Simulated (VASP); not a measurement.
# YSi2 (P6/mmm) in VASP: notebook

Runs on YSi2. Level: PBEsol. Tasks: single point.

Everything below comes from runs of VASP 6.6.1. Logs are shortened: lines on timing, memory, paths and dates and some standing lists are left out, and cuts for length are marked.

## (1) The cell of the first run

Symmetry: P6/mmm, No. 191, hexagonal system. The conventional cell has a = 3.771 Å, b = 3.771 Å, c = 4.055 Å, α = 90.00°, β = 90.00°, γ = 120.00°. Y (site symmetry 6/mmm) has 12 Si at 2.98 Å and 8 Y at 3.77 to 4.06 Å within 4.1 Å. Si (site symmetry -6m2) has 3 Si at 2.18 Å and 6 Y at 2.98 Å within 3.0 Å.

## (2) Single point, PBEsol

File INCAR:

```
SYSTEM = YSi2
ALGO     = Normal         ! electronic algorithm
EDIFF    = 1E-7           ! SCF threshold, eV
ENCUT    = 520            ! plane-wave cutoff, eV
GGA      = PS             ! functional
ISIF     = 2              ! what is computed and relaxed
ISMEAR   = -1             ! smearing method
LASPH    = .TRUE.         ! aspherical terms in the spheres
LCHARG   = .FALSE.        ! write CHGCAR
LREAL    = .FALSE.        ! projectors in reciprocal space
LWAVE    = .FALSE.        ! write WAVECAR
NBANDS   = 16             ! bands
NELM     = 100            ! most SCF steps
PREC     = Accurate       ! precision mode
SIGMA    = 0.1            ! smearing width, eV
```

File KPOINTS:

```
k-points
0
G
  9 9 7
  0 0 0
```

File POSCAR:

```
YSi2
1.0
    3.7714065186      0.0000000000      0.0000000000
   -1.8857032593      3.2661360037      0.0000000000
    0.0000000000      0.0000000000      4.0554864901
Y Si
1 2
Direct
    0.0000000000      0.0000000000      0.0000000000
    0.3333333333      0.6666666667      0.5000000000
    0.6666666667      0.3333333333      0.5000000000
```

Potentials or basis: VASP PAW PBE potentials, release 64 (Y_sv, Si).

The run is started by

```bash
cat potpaw_PBE.64/Y_sv/POTCAR potpaw_PBE.64/Si/POTCAR > POTCAR
mpirun -np 1 vasp_std > vasp.out
```

OUTCAR:

```text
SYSTEM = YSi2
   EDIFF = 1E-7
   ENCUT = 520
   GGA = PS
   ISIF = 2
   ISMEAR = -1
   LASPH = .TRUE.
   LREAL = .FALSE.
   NELM = 100
   PREC = Accurate

 ion  position               nearest neighbor table
   1  0.000  0.000  0.000-   2 2.98   3 2.98   2 2.98   3 2.98   3 2.98   3 2.98   2 2.98   2 2.98
                             3 2.98   3 2.98   2 2.98   2 2.98
   2  0.333  0.667  0.500-   3 2.18   3 2.18   3 2.18   1 2.98   1 2.98   1 2.98   1 2.98   1 2.98
                             1 2.98
   3  0.667  0.333  0.500-   2 2.18   2 2.18   2 2.18   1 2.98   1 2.98   1 2.98   1 2.98   1 2.98
                             1 2.98

  LATTYP: Found a hexagonal cell.
 ALAT       =     3.7714065186
 C/A-ratio  =     1.0753246753

  Lattice vectors:

 A1 = (   3.7714065186,   0.0000000000,   0.0000000000)
 A2 = (  -1.8857032593,   3.2661360037,   0.0000000000)
 A3 = (   0.0000000000,   0.0000000000,   4.0554864901)

Analysis of symmetry for initial positions (statically):
=====================================================================
 Subroutine PRICEL returns:
 Original cell was already a primitive cell.

 Routine SETGRP: Setting up the symmetry group for a
 hexagonal supercell.

 Subroutine GETGRP returns: Found 24 space group operations
 (whereof 24 operations were pure point group operations)
 out of a pool of 24 trial point group operations.

The static configuration has the point symmetry D_6h.

Analysis of symmetry for dynamics (positions and initial velocities):
=====================================================================
 Subroutine PRICEL returns:
 Original cell was already a primitive cell.

 Routine SETGRP: Setting up the symmetry group for a
 hexagonal supercell.

 Subroutine GETGRP returns: Found 24 space group operations
 (whereof 24 operations were pure point group operations)
 out of a pool of 24 trial point group operations.

The dynamic configuration has the point symmetry D_6h.

 Subroutine INISYM returns: Found 24 space group operations
 (whereof 24 operations are pure point group operations),
 and found     1 'primitive' translations

----------------------------------------------------------------------------------------

                                     Primitive cell

  volume of cell :      49.9552

  direct lattice vectors                    reciprocal lattice vectors
     3.771406519  0.000000000  0.000000000     0.265153066  0.153086093  0.000000000
    -1.885703259  3.266136004  0.000000000     0.000000000  0.306172186  0.000000000
     0.000000000  0.000000000  4.055486490     0.000000000  0.000000000  0.246579542
[... 89 lines left out ...]
   NSW    =      0    number of steps for IOM
   IBRION =     -1    ionic relax: 0-MD 1-quasi-New 2-CG
   NFREE  =      0    steps in history (QN), initial steepest desc. (CG)
   ISIF   =      2    stress and relaxation
   ISYM   =      2    0-nonsym 1-usesym 2-fastsym
   POTIM  = 0.5000    time-step for ionic-motion
   TEBEG  =    0.0;   TEEND  =   0.0 temperature during run
   PSTRESS=    0.0 pullay stress
   NELECT =      19.0000    total number of electrons
   NUPDOWN=      -1.0000    fix difference up-down
   EMIN   =  10.00;   EMAX   =-10.00  energy-range for DOS
   EFERMI =   0.00;   METHOD = LEGACY
   ISMEAR =    -1;   SIGMA  =   0.10  broadening in eV -4-tet -1-fermi 0-gaus
   EFERMI_NEDOS =   21; number of points for ismear=-14 and -15
   IALGO  =     38    algorithm
   IMIX   =      4    mixing-type and parameters
     AMIX     =   0.40;   BMIX     =  1.00
     AMIX_MAG =   1.60;   BMIX_MAG =  1.00
  volume/ion in A,a.u.               =      16.65       112.37
  Fermi-wavevector in a.u.,A,eV,Ry     =   1.186131  2.241462 19.142115  1.406906
  Thomas-Fermi vector in A             =   2.322310
   LORBIT       =      0    0 simple, 1 ext, 2 COOP (PROOUT), +10 PAW based schemes
   GGA     = PS    functional components
   LHFCALC =     F    Hartree Fock is set to
   AEXX    =    0.0000 exact exchange contribution
   IVDW    =     0    specifies the selected vdW correction
   LEPSILON=     F    determine dielectric tensor
   LRPA    =     F    only Hartree local field effects (RPA)
 non-spin polarized calculation
  energy-cutoff  :      520.00
  volume of cell :       49.96
 maximum number of plane-waves:      1365
 NGX is ok and might be reduce to    28
   NGX = 13   NGY = 13   NGZ = 15

 number of electron      18.9999999 magnetization

 Free energy of the ion-electron system (eV)
  ---------------------------------------------------
  ext. energy  EPLUGINS =         0.00000000
  ---------------------------------------------------
  free energy    TOTEN  =       -19.70481929 eV

  energy without entropy =      -19.66008192  energy(sigma->0) =      -19.68245060

 E-fermi :   8.3638     XC(G=0): -11.2179

 val. band max:        8.3308403111   @ k =   0.2222   0.1111   0.2857
 cond. band min:       8.3947604102   @ k =   0.1111   0.0000   0.4286
 fundamental gap:      0.0639200991
 Fermi energy:         8.3637703700

 k-point     1 :       0.0000    0.0000    0.0000
  band No.  band energies     occupation
      1     -33.9109      2.00000
      2     -14.0971      2.00000
      3     -13.8870      2.00000
      4     -13.8870      2.00000
      5      -4.9052      2.00000
      6       4.8694      2.00000
[... 433 lines left out ...]
      3     -14.1389      2.00000
      4     -14.0514      2.00000
      5      -1.0991      2.00000
      6      -1.0990      2.00000
[... 8 lines left out ...]
     15      13.5965      0.00000
     16      14.9509      0.00000

 [... further k-points ...]

------------------------ aborting loop because EDIFF is reached ----------------------------------------

  FORCE on cell =-STRESS in cart. coord.  units (eV):
  Direction    XX          YY          ZZ          XY          YZ          ZX
  --------------------------------------------------------------------------------------
  -------------------------------------------------------------------------------------
  Total        7.4769590      7.4769689      0.9044024      0.0000000     -0.0000000      0.0000000
  in kB      239.8032207    239.8035365     29.0062603      0.0000000     -0.0000000      0.0000000
  external PRESSURE =     169.5376725 kB  Pullay stress =       0.0000000 kB

 VOLUME and BASIS-vectors are now :
 -----------------------------------------------------------------------------
  energy-cutoff  :      520.00
  volume of cell :       49.96
      direct lattice vectors                 reciprocal lattice vectors
     3.771406519  0.000000000  0.000000000     0.265153066  0.153086093  0.000000000
    -1.885703259  3.266136004  0.000000000     0.000000000  0.306172186  0.000000000
     0.000000000  0.000000000  4.055486490     0.000000000  0.000000000  0.246579542

 POSITION                                       TOTAL-FORCE (eV/Angst)
 -----------------------------------------------------------------------------------
      0.00000      0.00000      0.00000        -0.000000      0.000000     -0.000000
     -0.00000      2.17742      2.02774        -0.000000      0.000000     -0.000000
      1.88570      1.08871      2.02774         0.000000     -0.000000      0.000000
 -----------------------------------------------------------------------------------
    total drift:                               -0.000000      0.000000      0.000000

  FREE ENERGIE OF THE ION-ELECTRON SYSTEM (eV)
  ---------------------------------------------------
  free  energy   TOTEN  =       -19.7048192870 eV

  energy  without entropy=      -19.6600819192  energy(sigma->0) =      -19.68245060
```

stdout:

```text
POSCAR found type information on POSCAR Y Si
 POSCAR found :  2 types and       3 ions
 scaLAPACK will be used
 -----------------------------------------------------------------------------
|                                                                             |
|                                                                             |
|     You enforced a specific xc type in the INCAR file but a different       |
|     I HOPE YOU KNOW WHAT YOU ARE DOING!                                     |
|                                                                             |
 -----------------------------------------------------------------------------

 LDA part: xc-table for (Slater+PW92), standard interpolation
 POSCAR, INCAR and KPOINTS ok, starting setup
 FFT: planning ... GRIDC
 FFT: planning ... GRID_SOFT
 FFT: planning ... GRID
 WAVECAR not read
 entering main loop
```

Wall time 32 s (1 thread of Intel Xeon 8481C, shared host); peak memory 0.2 GiB.

What came out:

```yaml
Free_energy: -19.7048 eV
Pressure: 17.0 GPa
Band_gap_on_the_k_mesh: zero (an odd number of electrons rules out a gap without spin polarisation)
```

Stress tensor (GPa, compression positive):
```
23.98  0.00  0.00
 0.00 23.98  0.00
 0.00  0.00  2.90
```

Levels at points of the mesh, in eV from the Fermi level:
```tsv
k point	band 7	band 8	band 9	band 10	band 11	band 12
(0.00, 0.00, 0.00)	-3.49	-3.18	-2.21	0.37	1.18	1.18
```

Caveat: the stress differs along the axes, from 3 to 24 GPa; the PAW data sets were made with another functional, which shifts forces and pressure a little; an odd number of electrons without spin polarisation forces a metal; a magnetic or distorted state may lie lower.

## (3) Single point, PBEsol

This run uses another cell than the first one, of 18.78 Å³/atom.

INCAR, as its differences from that of step 2:

```diff
@@ -2,3 +2,3 @@
 ALGO     = Normal         ! electronic algorithm
-EDIFF    = 1E-7           ! SCF threshold, eV
+EDIFF    = 1E-6           ! SCF threshold, eV
 ENCUT    = 520            ! plane-wave cutoff, eV
@@ -8,4 +8,6 @@
 LASPH    = .TRUE.         ! aspherical terms in the spheres
-LCHARG   = .FALSE.        ! write CHGCAR
+LCHARG   = .TRUE.         ! write CHGCAR
+LELF     = .TRUE.         ! ELF
 LREAL    = .FALSE.        ! projectors in reciprocal space
+LVHAR    = .TRUE.       
 LWAVE    = .FALSE.        ! write WAVECAR
```

KPOINTS is that of step 2.

File POSCAR:

```
YSi2
1.0
    3.9255093663      0.0000000000      0.0000000000
   -1.9627546832      3.3995930725      0.0000000000
    0.0000000000      0.0000000000      4.2211970848
Y Si
1 2
Direct
    0.0000000000      0.0000000000      0.0000000000
    0.3333333333      0.6666666667      0.5000000000
    0.6666666667      0.3333333333      0.5000000000
```

Potentials or basis: VASP PAW PBE potentials, release 64 (Y_sv, Si).

The run is started by

```bash
cat potpaw_PBE.64/Y_sv/POTCAR potpaw_PBE.64/Si/POTCAR > POTCAR
mpirun -np 1 vasp_std > vasp.out
```

OUTCAR:

```text
SYSTEM = YSi2
   EDIFF = 1E-6
   ENCUT = 520
   GGA = PS
   ISIF = 2
   ISMEAR = -1
   LASPH = .TRUE.
   LREAL = .FALSE.
   NELM = 100
   PREC = Accurate

 ion  position               nearest neighbor table
   1  0.000  0.000  0.000-   2 3.10   3 3.10   2 3.10   3 3.10   3 3.10   3 3.10   2 3.10   2 3.10
                             3 3.10   3 3.10   2 3.10   2 3.10
   2  0.333  0.667  0.500-   3 2.27   3 2.27   3 2.27   1 3.10   1 3.10   1 3.10   1 3.10   1 3.10
                             1 3.10
   3  0.667  0.333  0.500-   2 2.27   2 2.27   2 2.27   1 3.10   1 3.10   1 3.10   1 3.10   1 3.10
                             1 3.10

  LATTYP: Found a hexagonal cell.
 ALAT       =     3.9255093663
 C/A-ratio  =     1.0753246753

  Lattice vectors:

 A1 = (   3.9255093663,   0.0000000000,   0.0000000000)
 A2 = (  -1.9627546832,   3.3995930725,   0.0000000000)
 A3 = (   0.0000000000,   0.0000000000,   4.2211970848)

Analysis of symmetry for initial positions (statically):
=====================================================================
 Subroutine PRICEL returns:
 Original cell was already a primitive cell.

 Routine SETGRP: Setting up the symmetry group for a
 hexagonal supercell.

[... 172 lines left out ...]
 fundamental gap:      0.0391211245
 Fermi energy:         7.2468240780

 k-point     1 :       0.0000    0.0000    0.0000
  band No.  band energies     occupation
      1     -35.4354      2.00000
      2     -15.5189      2.00000
      3     -15.4008      2.00000
      4     -15.4008      2.00000
      5      -5.3183      2.00000
      6       3.9894      2.00000
[... 433 lines left out ...]
      3     -15.5558      2.00000
      4     -15.4918      2.00000
      5      -1.8830      2.00000
      6      -1.8830      2.00000
[... 8 lines left out ...]
     15      11.7555      0.00000
     16      13.1861      0.00000

 [... further k-points ...]

------------------------ aborting loop because EDIFF is reached ----------------------------------------

  FORCE on cell =-STRESS in cart. coord.  units (eV):
  Direction    XX          YY          ZZ          XY          YZ          ZX
  --------------------------------------------------------------------------------------
  -------------------------------------------------------------------------------------
  Total        1.7651223      1.7651247     -2.5803008     -0.0000000      0.0000000      0.0000000
  in kB       50.2026691     50.2027353    -73.3875411     -0.0000000      0.0000000      0.0000000
  external PRESSURE =       9.0059544 kB  Pullay stress =       0.0000000 kB

 VOLUME and BASIS-vectors are now :
 -----------------------------------------------------------------------------
  energy-cutoff  :      520.00
  volume of cell :       56.33
      direct lattice vectors                 reciprocal lattice vectors
     3.925509366  0.000000000  0.000000000     0.254744011  0.147076426  0.000000000
    -1.962754683  3.399593073  0.000000000     0.000000000  0.294152853  0.000000000
     0.000000000  0.000000000  4.221197085     0.000000000  0.000000000  0.236899623

 POSITION                                       TOTAL-FORCE (eV/Angst)
 -----------------------------------------------------------------------------------
      0.00000      0.00000      0.00000         0.000000      0.000000     -0.000000
     -0.00000      2.26640      2.11060         0.000000      0.000000     -0.000000
      1.96275      1.13320      2.11060        -0.000000     -0.000000      0.000000
 -----------------------------------------------------------------------------------
    total drift:                                0.000000     -0.000000      0.000000

  FREE ENERGIE OF THE ION-ELECTRON SYSTEM (eV)
  ---------------------------------------------------
  free  energy   TOTEN  =       -20.0261172167 eV

  energy  without entropy=      -19.9670867010  energy(sigma->0) =      -19.99660196
```

OSZICAR:

```text
N       E                     dE             d eps       ncg     rms          rms(c)
DAV:   1     0.458264209982E+02    0.45826E+02   -0.87638E+03  1536   0.106E+03
DAV:   2    -0.185288766922E+02   -0.64355E+02   -0.62569E+02  2040   0.200E+02
DAV:   3    -0.210464902718E+02   -0.25176E+01   -0.24945E+01  2424   0.289E+01
DAV:   4    -0.210933848914E+02   -0.46895E-01   -0.46886E-01  1968   0.403E+00
DAV:   5    -0.210943435035E+02   -0.95861E-03   -0.95860E-03  2368   0.470E-01    0.243E+01
DAV:   6    -0.201193324331E+02    0.97501E+00   -0.22440E+00  1864   0.669E+00    0.175E+01
DAV:   7    -0.200505655965E+02    0.68767E-01   -0.89619E-01  2288   0.449E+00    0.536E+00
DAV:   8    -0.200305627636E+02    0.20003E-01   -0.29547E-01  1824   0.257E+00    0.441E-01
DAV:   9    -0.200266956163E+02    0.38671E-02   -0.39589E-02  1800   0.908E-01    0.268E-01
DAV:  10    -0.200261110900E+02    0.58453E-03   -0.36745E-03  1824   0.335E-01    0.203E-01
DAV:  11    -0.200261260491E+02   -0.14959E-04   -0.26344E-04  1880   0.110E-01    0.109E-01
DAV:  12    -0.200261164239E+02    0.96252E-05   -0.33375E-05  1984   0.387E-02    0.305E-02
DAV:  13    -0.200261172167E+02   -0.79281E-06   -0.29551E-06  1808   0.124E-02
   1 F= -.20026117E+02 E0= -.19996602E+02  d E =-.590305E-01
```

It took 28 s on 1 thread of Intel Xeon 8481C, shared host; peak memory 0.21 GiB.

Results:

```yaml
Free_energy: -20.0261 eV
Pressure: 0.9 GPa
Band_gap_on_the_k_mesh: zero (an odd number of electrons rules out a gap without spin polarisation)
```

Caveat: the stress differs along the axes, from -7 to 5 GPa; the PAW data sets were made with another functional, which shifts forces and pressure a little; an odd number of electrons without spin polarisation forces a metal; a magnetic or distorted state may lie lower.

## (4) Single point, PBEsol

This run uses another cell than the first one, of 18.25 Å³/atom.

File INCAR:

```
SYSTEM = YSi2
PREC     = Accurate       ! precision mode
ENCUT    = 520            ! plane-wave cutoff, eV
EDIFF    = 1E-6           ! SCF threshold, eV
ISMEAR   = -1             ! smearing method
SIGMA    = 0.1            ! smearing width, eV
LREAL    = .False.        ! projectors in reciprocal space
LASPH    = .True.         ! aspherical terms in the spheres
NELM     = 60             ! most SCF steps
ALGO     = Normal         ! electronic algorithm
ISIF     = 2              ! what is computed and relaxed
LWAVE    = .False.        ! write WAVECAR
LCHARG   = .True.         ! write CHGCAR
GGA      = PS             ! functional
LELF     = .True.         ! ELF
LVHAR    = .True.       
NBANDS   = 16             ! bands
```

File KPOINTS:

```
Automatic mesh
0
Gamma
  9 9 7
  0 0 0
```

File POSCAR:

```
YSi2
1.0
    3.8881212911      0.0000000000      0.0000000000
   -1.9440606455      3.3672140282      0.0000000000
    0.0000000000      0.0000000000      4.1809927650
Y Si
1 2
Direct
    0.0000000000      0.0000000000      0.0000000000
    0.3333333333      0.6666666667      0.5000000000
    0.6666666667      0.3333333333      0.5000000000
```

The run is started by

```bash
cat potpaw_PBE.64/Y_sv/POTCAR potpaw_PBE.64/Si/POTCAR > POTCAR
mpirun -np 1 vasp_std > vasp.out
```

Wall time 21 s (1 thread of Intel Xeon 8481C, shared host); peak memory 0.21 GiB.

Results (log left out):

| Property | Result |
| --- | --- |
| Free energy | -20.0021 eV |
| Pressure | 4.0 GPa |
| Band gap on the k mesh | zero (an odd number of electrons rules out a gap without spin polarisation) |

Stress tensor (GPa, compression positive):
```
 8.66  0.00  0.00
 0.00  8.66  0.00
 0.00  0.00 -5.35
```

Levels at points of the mesh, in eV from the Fermi level:
```
           k point  band 6  band 7  band 8  band 9  band 10  band 11  band 12  band 13
(0.00, 0.00, 0.00)   -3.32   -3.32   -3.13   -1.95    -0.14     1.15     1.15     2.46
```

Caveat: the stress differs along the axes, from -5 to 9 GPa; the PAW data sets were made with another functional, which shifts forces and pressure a little; an odd number of electrons without spin polarisation forces a metal; a magnetic or distorted state may lie lower.

## (5) Summary

```csv
cell,gap on the mesh (eV),pressure (GPa)
"a = 3.771, b = 3.771, c = 4.055 Å, angles 90.0, 90.0, 120.0°, 3 atoms",none,17.0
"a = 3.926, b = 3.926, c = 4.221 Å, angles 90.0, 90.0, 120.0°, 3 atoms",none,0.9
"a = 3.888, b = 3.888, c = 4.181 Å, angles 90.0, 90.0, 120.0°, 3 atoms",none,4.0
```

Alike in all rows: task single point; level PBEsol; potentials or basis VASP PAW PBE potentials, release 64 (Y_sv, Si); no spin polarisation; k mesh 9 × 9 × 7; cutoff (eV) 520; smearing fermi-dirac 0.1 eV.

Caveats: the PAW data sets were made with another functional, which shifts forces and pressure a little; an odd number of electrons without spin polarisation forces a metal; a magnetic or distorted state may lie lower; the stress differs along the axes, from 3 to 24 GPa (at least some runs); the stress differs along the axes, from -7 to 5 GPa (at least some runs); the stress differs along the axes, from -5 to 9 GPa (at least some runs).

Total energies depend on the potentials used, so only differences within one code and one set of settings carry meaning.

The gap in the log of VASP goes by the Fermi energy; the results here count the filled bands.